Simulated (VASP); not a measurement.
# CaF2 (Fluorite): exact exchange and RPA correlation, part 4 of 7

How do cheaper functionals compare with the RPA for CaF2 (Fluorite), and at what cost? The scan starts from a database cell, scaled to the smallest volume of the series. The cell is of the fluorite type, one of the forms listed for this formula. The start is a cell from a database of measured crystal structures.

VASP 6.6.1, plane waves and PAW; the level of theory is named at each step.

So far. Step 14 (Orbitals for comparison: HSE06, volume ratio 0.97): The run ends at a pressure of 4.68 GPa. Step 15 (Comparison: HSE06, volume ratio 0.97): Its energy is -8.8465 eV an atom, on a zero of its own.

### Step 16. Orbitals, volume ratio 1

This step: PBE; plane waves and PAW (Ca_sv_GW, F_GW) (VASP 6.6.1).

The same chain follows at a volume ratio of 1.

INCAR reads:

```
SYSTEM = CaF2
PREC = Accurate
ENCUT = 660
EDIFF = 1E-08
NELM = 100
ISMEAR = 0
SIGMA = 0.05
LREAL = .FALSE.
ALGO = Normal
GGA = PE
NBANDS = 18
LORBIT = 11
LWAVE = .TRUE.
LCHARG = .FALSE.
KPAR = 8
```

POSCAR reads:

```
CaF2
1.0
    0.0000000000      2.7310000000      2.7310000000
    2.7310000000      0.0000000000      2.7310000000
    2.7310000000      2.7310000000      0.0000000000
Ca F
1 2
Direct
    0.0000000000      0.0000000000      0.0000000000
    0.7500000000      0.7500000000      0.7500000000
    0.2500000000      0.2500000000      0.2500000000
```

KPOINTS reads:

```
Automatic mesh
0
Gamma
4 4 4
0 0 0
```

PAW data sets: Ca_sv_GW and F_GW (PBE family, release 64).

Started as:

```console
> mpirun -np 8 vasp_std
```

The log of the run:

```text
[... set-up lines as in an earlier step ...]
 entering main loop
       N       E                     dE             d eps       ncg     rms          rms(c)
DAV:   1     0.360353598348E+03    0.36035E+03   -0.14363E+04   288   0.163E+03
DAV:   2     0.198265860298E+01   -0.35837E+03   -0.34632E+03   410   0.531E+02
DAV:   3    -0.249871565669E+02   -0.26970E+02   -0.26346E+02   432   0.160E+02
DAV:   4    -0.255581685091E+02   -0.57101E+00   -0.56986E+00   462   0.279E+01
[...]
DAV:  15    -0.223010094260E+02    0.19189E-07   -0.14661E-08   332   0.121E-03    0.119E-04
DAV:  16    -0.223010094413E+02   -0.15258E-07   -0.15115E-09   270   0.473E-04    0.207E-04
DAV:  17    -0.223010094397E+02    0.16062E-08   -0.21490E-10   172   0.232E-04
   1 F= -.22301009E+02 E0= -.22301009E+02  d E =-.995315E-21
 writing wavefunctions
```

Wall time 4 s (8 MPI ranks of Intel Xeon 6975P-C (Granite Rapids), shared host); peak memory 1.4 GiB.

Parts of OUTCAR (step 16):

```text
  Total        0.4632408      0.4632408      0.4632408     -0.0000000     -0.0000000      0.0000000
  in kB       18.2189068     18.2189068     18.2189068     -0.0000000     -0.0000000      0.0000000
  external PRESSURE =      18.2189068 kB  Pullay stress =       0.0000000 kB

 POSITION                                       TOTAL-FORCE (eV/Angst)
 -----------------------------------------------------------------------------------
      0.00000      0.00000      0.00000         0.000000      0.000000     -0.000000
      4.09650      4.09650      4.09650        -0.000000     -0.000000     -0.000000
      1.36550      1.36550      1.36550         0.000000      0.000000      0.000000
 -----------------------------------------------------------------------------------
    total drift:                                0.000000     -0.000000      0.000000

  FREE ENERGIE OF THE ION-ELECTRON SYSTEM (eV)
  ---------------------------------------------------
  free  energy   TOTEN  =       -22.3010094397 eV

  energy  without entropy=      -22.3010094397  energy(sigma->0) =      -22.30100944

[... 1 part as in an earlier step ...]

[... 2 further parts left out ...]
[key lines of the parts left out:]
E-fermi :   1.3205
```

The run ends at a pressure of 1.82 GPa.

### Step 17. Exact exchange, volume ratio 1

This step: Hartree-Fock energy on PBE orbitals; plane waves and PAW (Ca_sv_GW, F_GW) (VASP 6.6.1).

Exact exchange at this point.

INCAR reads:

```
SYSTEM = CaF2
PREC = Accurate
ENCUT = 660
ISMEAR = 0
SIGMA = 0.05
LREAL = .FALSE.
GGA = PE
NBANDS = 18
ALGO = Eigenval
NELM = 1
LHFCALC = .TRUE.
AEXX = 1
ALDAC = 0
AGGAC = 0
PRECFOCK = Normal
LWAVE = .FALSE.
LCHARG = .FALSE.
```

POSCAR is that of step 16.

KPOINTS is that of step 16.

The run starts from files that an earlier step left in the folder.

Started as:

```console
> mpirun -np 8 vasp_std
```

The log of the run:

```text
[... set-up lines as in an earlier step ...]
 entering main loop
       N       E                     dE             d eps       ncg     rms          rms(c)
EIG:   1    -0.419297018626E+02   -0.41930E+02    0.00000E+00     0   0.000E+00
   1 F= -.41929702E+02 E0= -.41929702E+02  d E =-.216660E-12
```

Run time: 24 s. Hardware: 8 MPI ranks; peak memory 1.1 GiB.

Parts of OUTCAR (step 17):

```text
 POSITION                                       TOTAL-FORCE (eV/Angst)
 -----------------------------------------------------------------------------------
      0.00000      0.00000      0.00000         0.000000     -0.000000     -0.000000
      4.09650      4.09650      4.09650         0.000000      0.000000     -0.000000
      1.36550      1.36550      1.36550        -0.000000      0.000000      0.000000
 -----------------------------------------------------------------------------------
    total drift:                                0.000000      0.000000      0.000000

  FREE ENERGIE OF THE ION-ELECTRON SYSTEM (eV)
  ---------------------------------------------------
  free  energy   TOTEN  =       -41.9297018626 eV

  energy  without entropy=      -41.9297018626  energy(sigma->0) =      -41.92970186

[... 2 parts as in an earlier step ...]

[... 1 further part left out ...]
[key lines of the parts left out:]
E-fermi :   1.2349
```

The Hartree-Fock energy on these orbitals is -13.9766 eV an atom.

### Step 18. Empty bands, volume ratio 1

This step: PBE; plane waves and PAW (Ca_sv_GW, F_GW) (VASP 6.6.1).

The empty bands are made again, for the run that follows.

INCAR reads:

```
SYSTEM = CaF2
PREC = Accurate
ENCUT = 660
ISMEAR = 0
SIGMA = 0.05
LREAL = .FALSE.
GGA = PE
NBANDS = 1584
ALGO = Exact
NELM = 1
LWAVE = .TRUE.
LCHARG = .FALSE.
LOPTICS = .TRUE.
NEDOS = 1000
CSHIFT = 0.1
```

POSCAR is that of step 17.

KPOINTS is that of step 17.

Started as:

```console
> mpirun -np 8 vasp_std
```

The log of the run:

```text
[banner, memory and clock lines left out]
running    8 mpi-ranks, on    1 nodes
[...]
[... a notice as in an earlier step ...]

 LDA part: xc-table for (Slater+PW92), standard interpolation
 found WAVECAR, reading the header
  number of bands has changed, file:    18 present:  1584
  trying to continue reading WAVECAR, but it might fail
 POSCAR, INCAR and KPOINTS ok, starting setup
[...]
reading WAVECAR
 random initialization beyond band           18
 the WAVECAR file was read successfully
 initial charge from wavefunction
 entering main loop
       N       E                     dE             d eps       ncg     rms          rms(c)
DIA:   1    -0.223010094395E+02   -0.22301E+02    0.00000E+00     0   0.000E+00
   1 F= -.22301009E+02 E0= -.22301009E+02  d E =-.103588E-19
 writing wavefunctions
 optical routines
 imaginary and real dielectric function
 recalculating local potential from charge density
 direction            1
 direction            2
 direction            3
```

Run time: 14 s. Hardware: 8 MPI ranks; peak memory 1.9 GiB.

From OUTCAR (step 18):

```text
  Total        0.4632517      0.4632517      0.4632517     -0.0000000      0.0000000      0.0000000
  in kB       18.2193355     18.2193355     18.2193355     -0.0000000      0.0000000      0.0000000
  external PRESSURE =      18.2193355 kB  Pullay stress =       0.0000000 kB

 POSITION                                       TOTAL-FORCE (eV/Angst)
 -----------------------------------------------------------------------------------
      0.00000      0.00000      0.00000         0.000000     -0.000000      0.000000
      4.09650      4.09650      4.09650        -0.000000     -0.000000     -0.000000
      1.36550      1.36550      1.36550         0.000000      0.000000      0.000000
 -----------------------------------------------------------------------------------
    total drift:                                0.000000     -0.000000      0.000000

  FREE ENERGIE OF THE ION-ELECTRON SYSTEM (eV)
  ---------------------------------------------------
  free  energy   TOTEN  =       -22.3010094395 eV

  energy  without entropy=      -22.3010094395  energy(sigma->0) =      -22.30100944

[... 1 part as in an earlier step ...]

[... 2 further parts left out ...]
[key lines of the parts left out:]
E-fermi :   1.3113
```

WAVECAR now holds 1584 bands for 24 electrons.

### Step 19. RPA correlation, volume ratio 1

This step: RPA correlation on PBE orbitals; plane waves and PAW (Ca_sv_GW, F_GW) (VASP 6.6.1).

RPA correlation at this point.

INCAR reads:

```
SYSTEM = CaF2
PREC = Accurate
ENCUT = 660
ISMEAR = 0
SIGMA = 0.05
LREAL = .FALSE.
GGA = PE
NBANDS = 1584
ALGO = ACFDT
ENCUTGW = 200
NOMEGA = 12
PRECFOCK = Fast
LWAVE = .FALSE.
LCHARG = .FALSE.
```

POSCAR is that of step 18.

KPOINTS is that of step 18.

Started as:

```console
> mpirun -np 8 vasp_std
```

The log of the run:

```text
[banner, memory and clock lines left out]
running    8 mpi-ranks, on    1 nodes
[...]
[... a notice as in an earlier step ...]

 LDA part: xc-table for (Slater+PW92), standard interpolation
 found WAVECAR, reading the header
 POSCAR, INCAR and KPOINTS ok, starting setup
[...]
reading WAVECAR
 the WAVECAR file was read successfully
 initial charge from wavefunction
 available memory per node:     34.66 GB, setting MAXMEM to     35493

 The Fermi energy was updated, please check that it is located mid-gap
 values below the HOMO (VB) or above the LUMO (CB) will cause erroneous energies
 E-fermi :   4.6423

 the WAVEDER file was read successfully
 set NWRITE>2 for more details about minimax calculation
 number of imaginary grid points requested:      12
 number of distinct grids requested:  1
 quadrature errors minimized for energies in [ 0.729E+01, 0.690E+03 ]
 bosonic grid (T=0, re) determined with error: 0.1062E-08
 bosonic grid (re): 0.1062E-08
[...]
NQ=   2    0.2500    0.0000    0.0000,
|.........|.........|.........|.........
 performed      28760000 updates of chi_q(r,r)
 total number of BLAS operations      15980.73 Gflops
NQ=   3    0.5000    0.0000    0.0000,
|.........|.........|.........|.........
 performed      43140000 updates of chi_q(r,r)
 total number of BLAS operations      24121.07 Gflops
NQ=   4    0.2500    0.2500    0.0000,
|.........|.........|.........|.........
 performed      57520000 updates of chi_q(r,r)
 total number of BLAS operations      31779.12 Gflops
NQ=   5    0.5000    0.2500    0.0000,
|.........|.........|.........|.........
 performed      71900000 updates of chi_q(r,r)
 total number of BLAS operations      39201.55 Gflops
NQ=   6   -0.2500    0.2500    0.0000,
|.........|.........|.........|.........
 performed      86280000 updates of chi_q(r,r)
 total number of BLAS operations      47219.93 Gflops
NQ=   7    0.5000    0.5000    0.0000,
|.........|.........|.........|.........
 performed     100660000 updates of chi_q(r,r)
 total number of BLAS operations      54642.36 Gflops
NQ=   8   -0.2500    0.5000    0.2500,
|.........|.........|.........|.........
 performed     115040000 updates of chi_q(r,r)
 total number of BLAS operations      62660.74 Gflops
 entering main loop
```

The job ended after 4.7 min (8 MPI ranks; peak memory 4.3 GiB; 38 min of CPU time).

Parts of OUTCAR (step 19):

```text
      cutoff energy     smooth cutoff   RPA   correlation   Hartree contr. to MP2
---------------------------------------------------------------------------------
            200.000           160.000      -26.2007847312      -38.8663075638
            190.476           152.381      -25.6669839350      -38.1260920909
            181.406           145.125      -25.1230733265      -37.3611608615
            172.768           138.214      -24.5600875714      -36.5584179277
            164.541           131.632      -23.9861448437      -35.7297384615
            156.705           125.364      -23.4021440051      -34.8756531112
            149.243           119.394      -22.8021647606      -33.9876427858
            142.136           113.709      -22.1969719699      -33.0820988806
  linear regression

[... 2 parts as in an earlier step ...]

[... 2 further parts left out ...]
[key lines of the parts left out:]
E-fermi :   4.6423
```

Extrapolated by the program to an infinite response cutoff, the correlation energy is -10.693 eV an atom, +5 meV against the point before. With exact exchange the total is -24.6701 eV an atom.

### Step 20. Comparison: r2SCAN, volume ratio 1

This step: r2SCAN; plane waves and PAW (Ca_sv_GW, F_GW) (VASP 6.6.1).

The comparison at this point.

INCAR reads:

```
SYSTEM = CaF2
PREC = Accurate
ENCUT = 660
EDIFF = 1E-06
NELM = 100
ISMEAR = 0
SIGMA = 0.05
LREAL = .FALSE.
ALGO = Normal
METAGGA = R2SCAN
LASPH = .TRUE.
NBANDS = 18
LWAVE = .FALSE.
LCHARG = .FALSE.
KPAR = 8
```

POSCAR is that of step 19.

KPOINTS is that of step 19.

Started as:

```console
> mpirun -np 8 vasp_std
```

The log of the run:

```text
[... set-up lines as in an earlier step ...]
 entering main loop
       N       E                     dE             d eps       ncg     rms          rms(c)
DAV:   1     0.347746311878E+03    0.34775E+03   -0.14625E+04   288   0.166E+03
DAV:   2    -0.186442778251E+02   -0.36639E+03   -0.35248E+03   450   0.557E+02
DAV:   3    -0.436117306642E+02   -0.24967E+02   -0.24758E+02   410   0.159E+02
DAV:   4    -0.441982045607E+02   -0.58647E+00   -0.58572E+00   486   0.280E+01
[...]
DAV:  14    -0.309399575084E+02    0.19989E-02   -0.96395E-03   412   0.853E-01    0.372E-01
DAV:  15    -0.309399301103E+02    0.27398E-04   -0.41451E-04   478   0.202E-01    0.101E-02
DAV:  16    -0.309399298389E+02    0.27145E-06   -0.94839E-06   378   0.287E-02
   1 F= -.30939930E+02 E0= -.30939930E+02  d E =-.358095E-13
```

Elapsed: 7.6 s, on 8 MPI ranks; peak memory 1.5 GiB.

OUTCAR, selected parts (step 20):

```text
  Total       -0.3586224     -0.3586224     -0.3586224      0.0000000      0.0000000      0.0000000
  in kB      -14.1043458    -14.1043458    -14.1043458      0.0000000      0.0000000      0.0000000
  external PRESSURE =     -14.1043458 kB  Pullay stress =       0.0000000 kB

  FREE ENERGIE OF THE ION-ELECTRON SYSTEM (eV)
  ---------------------------------------------------
  free  energy   TOTEN  =       -30.9399298389 eV

  energy  without entropy=      -30.9399298389  energy(sigma->0) =      -30.93992984

[... 3 parts as in an earlier step ...]

[... 1 further part left out ...]
[key lines of the parts left out:]
E-fermi :   0.6634
```

Its energy is -10.3133 eV an atom, on a zero of its own.

### Step 21. Orbitals for comparison: HSE06, volume ratio 1

This step: PBE; plane waves and PAW (Ca_sv_GW, F_GW) (VASP 6.6.1).

Starting orbitals, as before.

INCAR reads:

```
SYSTEM = CaF2
PREC = Accurate
ENCUT = 660
EDIFF = 1E-05
NELM = 100
ISMEAR = 0
SIGMA = 0.05
LREAL = .FALSE.
ALGO = Normal
GGA = PE
NBANDS = 18
LORBIT = 11
LWAVE = .TRUE.
LCHARG = .FALSE.
KPAR = 8
```

POSCAR is that of step 20.

KPOINTS is that of step 20.

Started as:

```console
> mpirun -np 8 vasp_std
```

The log of the run:

```text
[... set-up lines as in an earlier step ...]
 entering main loop
       N       E                     dE             d eps       ncg     rms          rms(c)
[... 11 cycles as in an earlier step ...]
DAV:  12    -0.223010077083E+02   -0.30999E-05   -0.26274E-05   358   0.499E-02
   1 F= -.22301008E+02 E0= -.22301008E+02  d E =-.174866E-20
 writing wavefunctions
```

It took 2 s on 8 MPI ranks; peak memory 1.4 GiB; 12 s of CPU time.

Parts of OUTCAR (step 21):

```text
  Total        0.4724932      0.4724932      0.4724932     -0.0000000      0.0000000     -0.0000000
  in kB       18.5827955     18.5827955     18.5827955     -0.0000000      0.0000000     -0.0000000
  external PRESSURE =      18.5827955 kB  Pullay stress =       0.0000000 kB

 POSITION                                       TOTAL-FORCE (eV/Angst)
 -----------------------------------------------------------------------------------
      0.00000      0.00000      0.00000         0.000000     -0.000000     -0.000000
      4.09650      4.09650      4.09650         0.000000      0.000000      0.000000
      1.36550      1.36550      1.36550        -0.000000     -0.000000     -0.000000
 -----------------------------------------------------------------------------------
    total drift:                                0.000000     -0.000000      0.000000

  FREE ENERGIE OF THE ION-ELECTRON SYSTEM (eV)
  ---------------------------------------------------
  free  energy   TOTEN  =       -22.3010077083 eV

  energy  without entropy=      -22.3010077083  energy(sigma->0) =      -22.30100771

[... 2 parts as in an earlier step ...]

[... 1 further part left out ...]
[key lines of the parts left out:]
E-fermi :   1.3180
```

The run ends at a pressure of 1.86 GPa.

### Step 22. Comparison: HSE06, volume ratio 1

This step: HSE06; plane waves and PAW (Ca_sv_GW, F_GW) (VASP 6.6.1).

The comparison at this point.

INCAR reads:

```
SYSTEM = CaF2
PREC = Accurate
ENCUT = 660
EDIFF = 1E-06
NELM = 100
ISMEAR = 0
SIGMA = 0.05
LREAL = .FALSE.
ALGO = Normal
LHFCALC = .TRUE.
AEXX = 0.25
GGA = PE
HFSCREEN = 0.2
LASPH = .TRUE.
NBANDS = 18
PRECFOCK = Fast
LWAVE = .FALSE.
LCHARG = .FALSE.
KPAR = 8
```

POSCAR is that of step 21.

KPOINTS is that of step 21.

The WAVECAR or CHGCAR of an earlier step is read.

Started as:

```console
> mpirun -np 8 vasp_std
```

The log of the run:

```text
[... set-up lines as in an earlier step ...]
 entering main loop
       N       E                     dE             d eps       ncg     rms          rms(c)
DAV:   1    -0.265614857945E+02   -0.26561E+02   -0.52201E-01   440   0.117E+01    0.147E+00
DAV:   2    -0.265534553278E+02    0.80305E-02   -0.28924E-02   400   0.191E+00    0.596E-01
DAV:   3    -0.265516156610E+02    0.18397E-02   -0.10514E-02   428   0.901E-01    0.329E-01
DAV:   4    -0.265512441571E+02    0.37150E-03   -0.55280E-04   460   0.262E-01    0.208E-01
[...]
DAV:   8    -0.265509647832E+02    0.48409E-05   -0.30622E-06   378   0.208E-02    0.208E-02
DAV:   9    -0.265509636572E+02    0.11260E-05   -0.12060E-06   324   0.143E-02    0.119E-02
DAV:  10    -0.265509635013E+02    0.15597E-06   -0.42980E-07   248   0.113E-02
   1 F= -.26550964E+02 E0= -.26550964E+02  d E =-.295096E-11
```

The job ended after 25 s (8 MPI ranks; peak memory 2.1 GiB; 3.3 min of CPU time).

Parts of OUTCAR (step 22):

```text
 POSITION                                       TOTAL-FORCE (eV/Angst)
 -----------------------------------------------------------------------------------
      0.00000      0.00000      0.00000         0.000000     -0.000000     -0.000000
      4.09650      4.09650      4.09650         0.000000      0.000000     -0.000000
      1.36550      1.36550      1.36550        -0.000000     -0.000000      0.000000
 -----------------------------------------------------------------------------------
    total drift:                                0.000000     -0.000002     -0.000000

  FREE ENERGIE OF THE ION-ELECTRON SYSTEM (eV)
  ---------------------------------------------------
  free  energy   TOTEN  =       -26.5509635013 eV

  energy  without entropy=      -26.5509635013  energy(sigma->0) =      -26.55096350

[... 2 parts as in an earlier step ...]

[... 1 further part left out ...]
[key lines of the parts left out:]
E-fermi :  -0.4033
```

Its energy is -8.8503 eV an atom, on a zero of its own.

[end of part 4 of 7]

[Lines on the potential files, build, host, timing and source positions are cut from VASP's logs without a mark.]

[Logs are printed without paths, hosts, clocks, repeated set-up lines and the standing remarks that a program may print on its own settings, such as how far it seeks lower states.]

[Hosts, paths, dates, database ids (printed as entryN), source tags and the programs' standing remarks are cut or masked in the printed files.]

[Pressures printed for these runs are not shown converged in the cutoff: they can be off by several GPa and have the wrong sign.]
